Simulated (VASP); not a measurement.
# Te2Pt (Moncheite): structure and properties in VASP, part 5 of 5

What structure and properties does LDA give Te2Pt (Moncheite), and how near are they to the measured ones? The start is a cell from a database of measured crystal structures.

VASP 6.6.1, plane waves and PAW; the level of theory is named at each step.

Still holding for the runs below: The k-mesh is coarse for a metal.

So far. Step 7 (Zone-centre phonons (LDA)): The three acoustic modes come out at zero, and all others are real. By the characters of their eigenvectors the optical modes sort into (cm⁻¹) Raman active: Eg 108, A1g 155; infrared active: A2u 164, Eu 174. With a centre of inversion no mode is active in both. Step 8 (Core-level energies (LDA)): Atoms of one element give levels within 0.1 eV of each other. The relaxed cell has a = 4.017, c = 5.122 Å (conventional setting).

The database entry behind the starting cell differs from later determinations by our own check (about 0.4 % short, ideal inner coordinate), so it need not match the best structure at ambient conditions.

**9. Bands along the symmetry lines (LDA + SOC)**

This step: LDA, spin-orbit coupling; plane waves and PAW (Te, Pt) (VASP 6.6.1).

The mesh alone shows little of the dispersion and can miss band extrema, so KPOINTS_OPT adds a path through the symmetry points after the self-consistent cycle. Spin-orbit coupling needs spinors and the noncollinear program, where each band holds one electron.

File INCAR:

```
SYSTEM = Te2Pt
PREC = Accurate
ENCUT = 400
EDIFF = 1E-06
NELM = 100
ISMEAR = 0
SIGMA = 0.05
LREAL = .FALSE.
ALGO = Normal
GGA = CA
LNONCOLLINEAR = .TRUE.
MAGMOM = 0 0 0 0 0 0 0 0 0
NBANDS = 34
GGA_COMPAT = .FALSE.
LASPH = .TRUE.
LSORBIT = .TRUE.
LMAXMIX = 4
LORBIT = 11
LWAVE = .FALSE.
LCHARG = .FALSE.
KPAR = 2
```

File POSCAR:

```
Te2Pt
1.0
    4.0172852372      0.0000000000      0.0000000000
   -2.0086426186      3.4790710697      0.0000000000
    0.0000000000      0.0000000000      5.1216661010
Te Pt
2 1
Direct
    0.3333333333      0.6666666667      0.2623624959
    0.6666666667      0.3333333333      0.7376375041
    0.0000000000      0.0000000000      0.0000000000
```

File KPOINTS:

```
Automatic mesh
0
Gamma
5 5 3
0 0 0
```

File KPOINTS_OPT:

```
Line mode
16
Line-mode
Reciprocal
  0.00000000   0.00000000   0.00000000 GAMMA
  0.50000000   0.00000000   0.00000000 M

  0.50000000   0.00000000   0.00000000 M
  0.33333333   0.33333333   0.00000000 K

  0.33333333   0.33333333   0.00000000 K
  0.00000000   0.00000000   0.00000000 GAMMA

  0.00000000   0.00000000   0.00000000 GAMMA
  0.00000000   0.00000000   0.50000000 A

  0.00000000   0.00000000   0.50000000 A
  0.50000000   0.00000000   0.50000000 L

  0.50000000   0.00000000   0.50000000 L
  0.33333333   0.33333333   0.50000000 H

  0.33333333   0.33333333   0.50000000 H
  0.00000000   0.00000000   0.50000000 A

  0.50000000   0.00000000   0.50000000 L
  0.50000000   0.00000000   0.00000000 M

  0.33333333   0.33333333   0.00000000 K
  0.33333333   0.33333333   0.50000000 H
```

PAW data sets: Te and Pt (LDA family, release 64).

Started as:

```bash
$ mpirun -np 2 vasp_ncl
```

What it wrote:

```text
[... set-up lines as in an earlier step ...]
 entering main loop
       N       E                     dE             d eps       ncg     rms          rms(c)
DAV:   1     0.940087603299E+02    0.94009E+02   -0.78861E+03   840   0.900E+02
DAV:   2    -0.118932319980E+02   -0.10590E+03   -0.10002E+03   982   0.190E+02
DAV:   3    -0.173203616501E+02   -0.54271E+01   -0.53437E+01   956   0.423E+01
DAV:   4    -0.174038419547E+02   -0.83480E-01   -0.83428E-01   964   0.602E+00
DAV:   5    -0.174061074247E+02   -0.22655E-02   -0.22653E-02   974   0.966E-01    0.154E+01
DAV:   6    -0.170748432195E+02    0.33126E+00   -0.18764E+00   854   0.132E+01    0.103E+01
DAV:   7    -0.169616134742E+02    0.11323E+00   -0.42449E-01   854   0.706E+00    0.488E+00
DAV:   8    -0.169329906622E+02    0.28623E-01   -0.55611E-02   920   0.167E+00    0.139E+00
DAV:   9    -0.169281280272E+02    0.48626E-02   -0.11426E-02   856   0.105E+00    0.541E-01
DAV:  10    -0.169281383352E+02   -0.10308E-04   -0.15196E-03   950   0.233E-01    0.184E-01
DAV:  11    -0.169280978041E+02    0.40531E-04   -0.14249E-04   876   0.859E-02    0.644E-02
DAV:  12    -0.169280908704E+02    0.69337E-05   -0.47885E-05   940   0.514E-02    0.391E-02
DAV:  13    -0.169280891055E+02    0.17650E-05   -0.20687E-06   852   0.979E-03    0.137E-02
DAV:  14    -0.169280892874E+02   -0.18193E-06   -0.48934E-07   488   0.437E-03
   1 F= -.16928089E+02 E0= -.16926813E+02  d E =-.255331E-02  mag=    -0.0000     0.0000     0.0000
 Start KPOINTS_OPT (optional k-point list driver)
k-point batch [1-12\144]
       N       E                     dE             ncg
DAV:   1     0.234766834659E+04    0.66580E+03      816
DAV:   2     0.103688912240E+04   -0.13108E+04     1004
DAV:   3     0.966523097025E+03   -0.70366E+02      986
DAV:   4     0.965299256908E+03   -0.12238E+01      968
DAV:   5     0.965272753170E+03   -0.26504E-01      960
DAV:   6     0.965271724848E+03   -0.10283E-02     1020
DAV:   7     0.965271706936E+03   -0.17913E-04      974
DAV:   8     0.965271706191E+03   -0.74449E-06      706
[...]
k-point batch [133-144\144]
       N       E                     dE             ncg
DAV:   1     0.213192625745E+04   -0.57325E+04      824
DAV:   2     0.896734527960E+03   -0.12352E+04      994
DAV:   3     0.843002207220E+03   -0.53732E+02      974
DAV:   4     0.842171464479E+03   -0.83074E+00     1006
DAV:   5     0.842152206981E+03   -0.19257E-01     1000
DAV:   6     0.842151453144E+03   -0.75384E-03     1040
DAV:   7     0.842151419184E+03   -0.33960E-04      992
DAV:   8     0.842151417562E+03   -0.16213E-05      830
DAV:   9     0.842151417483E+03   -0.79711E-07      694
```

Run time: 4.9 min. Hardware: 2 MPI ranks of AMD EPYC 7R43, shared host; peak memory 0.47 GiB; 9.4 min of CPU time.

OUTCAR, selected parts (step 9):

```text
   k-points           NKPTS =     12   k-points in BZ     NKDIM =     12   number of bands    NBANDS=     34

   NELECT =      22.0000    total number of electrons

 E-fermi :   8.8536

 k-point     1 :       0.0000    0.0000    0.0000
  band No.  band energies     occupation
    ...
     16       6.3609      1.00000
     17       7.8491      1.00000
     18       7.8491      1.00000
     19       8.8511      0.52742
     20       8.8511      0.52742
     21       9.7962      0.00000
     22       9.7962      0.00000
     23       9.9175      0.00000
     24       9.9175      0.00000
     25      10.6525      0.00000
    ...

  Total        0.1605880      0.1605880      0.1887164      0.0000000      0.0000000     -0.0000000
  in kB        3.5943174      3.5943174      4.2238929      0.0000000      0.0000000     -0.0000000
  external PRESSURE =       3.8041759 kB  Pullay stress =       0.0000000 kB

 POSITION                                       TOTAL-FORCE (eV/Angst)
 -----------------------------------------------------------------------------------
     -0.00000      2.31938      1.34373        -0.000000      0.000000      0.018237
      2.00864      1.15969      3.77793         0.000000      0.000000     -0.018237
      0.00000      0.00000      0.00000         0.000000      0.000000      0.000000
 -----------------------------------------------------------------------------------
    total drift:                                0.000000     -0.000000     -0.000000

  FREE ENERGIE OF THE ION-ELECTRON SYSTEM (eV)
  ---------------------------------------------------
  free  energy   TOTEN  =       -16.9280892874 eV

  energy  without entropy=      -16.9255359790  energy(sigma->0) =      -16.92681263

 Spin-Orbit-Coupling matrix elements
 Ion:    1  E_soc:     -0.2048796
 Ion:    2  E_soc:     -0.2048796
 Ion:    3  E_soc:     -0.6842467

 magnetization (x)
# of ion       s       p       d       tot
------------------------------------------
    1        0.000   0.000   0.000   0.000
    2        0.000   0.000   0.000   0.000
    3       -0.000   0.000   0.000   0.000
--------------------------------------------------
tot         -0.000   0.000   0.000   0.000

 magnetization (y)
# of ion       s       p       d       tot
------------------------------------------
    1        0.000   0.000  -0.000   0.000
    2        0.000   0.000  -0.000   0.000
    3        0.000   0.000  -0.000  -0.000
--------------------------------------------------
tot          0.000   0.000  -0.000   0.000

 magnetization (z)
# of ion       s       p       d       tot
------------------------------------------
    1        0.000   0.000   0.000   0.000
    2        0.000   0.000   0.000   0.000
    3       -0.000  -0.000   0.000   0.000
--------------------------------------------------
tot         -0.000  -0.000   0.000   0.000

[... 6 parts as in an earlier step ...]

[... 10 further parts left out ...]
```

This step gave:

```
bands                   : 34
irreducible k-points    : 12
free energy (TOTEN)     : -16.93 eV
energy at zero smearing : -16.93 eV
Fermi energy            : 8.854 eV
pressure                : 0.3804 GPa
```

On-site spin-orbit energy by atom:

```tsv
atom	on-site spin-orbit energy (eV)
Te1	-0.205
Te2	-0.205
Pt3	-0.684
```

Electronic bands along the path, in eV, zero at the Fermi level; # counts the bands kept:

```tsv
point	#15	#16	#17	#18	#19	#20	#21	#22
Γ	0.00	0.00	0.94	0.94	1.06	1.06	1.80	1.80
0.47 of the way	-1.71	-1.71	-0.79	-0.79	1.63	1.63	2.08	2.08
M	-3.16	-3.16	-2.67	-2.67	0.22	0.22	2.72	2.72
0.47 of the way	-2.70	-2.70	-1.61	-1.61	0.03	0.03	1.39	1.39
K	-1.84	-1.84	-1.68	-1.68	-0.13	-0.13	-0.05	-0.05
0.47 of the way	-2.30	-2.30	-0.01	-0.01	0.65	0.65	1.68	1.68
Γ	0.00	0.00	0.94	0.94	1.06	1.06	1.80	1.80
0.47 of the way	-0.46	-0.46	0.47	0.47	1.51	1.51	1.74	1.74
A	-1.24	-1.24	-0.82	-0.82	2.23	2.23	2.49	2.49
0.47 of the way	-1.09	-1.09	-0.77	-0.77	0.79	0.79	1.02	1.02
L	-2.43	-2.43	-0.57	-0.57	0.42	0.42	1.49	1.49
0.47 of the way	-2.41	-2.41	-1.89	-1.89	1.70	1.70	2.32	2.32
H	-2.60	-2.60	-2.43	-2.43	2.55	2.55	2.82	2.82
0.47 of the way	-1.63	-1.63	-1.37	-1.37	0.63	0.63	1.89	1.89
A	-1.24	-1.24	-0.82	-0.82	2.23	2.23	2.49	2.49
jump to L	-2.43	-2.43	-0.57	-0.57	0.42	0.42	1.49	1.49
0.53 of the way	-2.89	-2.89	-1.72	-1.72	1.25	1.25	1.63	1.63
M	-3.16	-3.16	-2.67	-2.67	0.22	0.22	2.72	2.72
jump to K	-1.84	-1.84	-1.68	-1.68	-0.13	-0.13	-0.05	-0.05
0.47 of the way	-2.30	-2.30	-2.15	-2.15	1.09	1.09	1.15	1.15
H	-2.60	-2.60	-2.43	-2.43	2.55	2.55	2.82	2.82
```

Of the projections kept (Te, Pt), the largest for each band there; the rest of the weight can lie on other orbitals:

```tsv
point	#15	#16	#17	#18	#19	#20	#21	#22
Γ	Te 0.85	Te 0.85	Te 0.53	Te 0.53	Te 0.61	Te 0.61	Te 0.98	Te 0.98
M	Pt 0.96	Pt 0.96	Pt 0.79	Pt 0.79	Pt 0.65	Pt 0.65	Te 0.65	Te 0.65
K	Te 0.52	Te 0.52	Pt 0.66	Pt 0.66	Pt 0.61	Pt 0.61	Pt 0.65	Pt 0.65
Γ	Te 0.85	Te 0.85	Te 0.53	Te 0.53	Te 0.61	Te 0.61	Te 0.98	Te 0.98
A	Te 0.50	Te 0.50	Te 0.91	Te 0.91	Te 0.56	Te 0.56	Te 0.60	Te 0.60
L	Te 0.75	Te 0.75	Te 0.83	Te 0.83	Te 0.50	Te 0.50	Pt 0.55	Pt 0.55
```

At these settings, which differ from those of the relaxation, the cell is under a pressure of 0.4 GPa.

**10. What came out**

```
relaxed volume                            : 23.86 Å³/atom
relaxed conventional cell a, b, c         : 4.017, 4.017, 5.122 Å; angles 90.0, 90.0, 120.0°
space group after relaxing, within 0.02 Å : P-3m1 (No. 164)
band gap                                  : none, a metal
DOS at the Fermi level                    : 1.05 states/eV/cell
highest zone-centre mode                  : 174 cm⁻¹
shallowest level of the frozen cores      : Te1 4d, 37.4 eV deep
band gap (LDA + SOC)                      : none, a metal
```

What this shows: With LDA, Te2Pt (Moncheite) relaxes to 23.86 Å³/atom in space group P-3m1 (held by the symmetry of the run) and comes out as a metal. Against the listed cell the volume lies -1.2 % (a +0.2 %, c -1.5 %). Bands along the symmetry lines (LDA): Of the bands kept, 3 cross the Fermi level on this path. Zone-centre phonons (LDA): The highest mode in this list at Γ, 173.8 cm⁻¹, has its largest share on Pt (57 % of the kinetic energy). Bands along the symmetry lines (LDA + SOC): Of the bands kept, 6 cross the Fermi level on this path (spinor bands, one electron each). The k-sampling is coarse for a metal, so the Fermi level, pressures and the shape of the cell carry errors. Modes at Γ alone can't show that the crystal is stable at other wave vectors. No search among competing phases was made, and a listed structure need not be the one stable at ambient conditions. All values are for a static lattice at zero temperature.

Computed beside measured:

| quantity | measured | LDA |
| --- | --- | --- |
| lattice constant a (Å) | 4.0257 | 4.017 (-0.2 %) |
| lattice constant c (Å) | 5.2235 | 5.122 (-1.9 %) |
| Raman mode, Eg (cm⁻¹) | 110 | 108 (-1.5 %) |
| Raman mode, A1g (cm⁻¹) | 157 | 155 (-1.2 %) |

Measured values from arxiv:1807.08227 (2018) and arxiv:1607.03643 (2016).

**Verdict.** The lattice constant a is off by -0.2 %: good agreement. The lattice constant c is off by -1.9 %: fair agreement. The Raman mode is off by -1.5 %: good agreement. The Raman mode is off by -1.2 %: good agreement. The grades are ours: good and fair within 0.7 and 1.5 % for the lattice constant a, 0.8 and 2 % for the lattice constant c and 3 and 7 % for the Raman mode. For lattice constants and Raman mode the calculation has a static lattice, without zero-point motion or thermal expansion (measured at up to 300 K).

[Lines on the potential files, build, host, timing and source positions are cut from VASP's logs without a mark.]

[Logs are printed without paths, hosts, clocks, repeated set-up lines and the standing remarks that a program may print on its own settings, such as how far it seeks lower states.]

[Hosts, paths, dates, database ids (printed as entryN), source tags and the programs' standing remarks are cut or masked in the printed files.]

[A measured line is paired with the nearest computed mode of its activity, which favours agreement.]

[In band tables of VASP the shares of atoms and orbitals are scaled to a sum of 1 inside the atoms' spheres.]
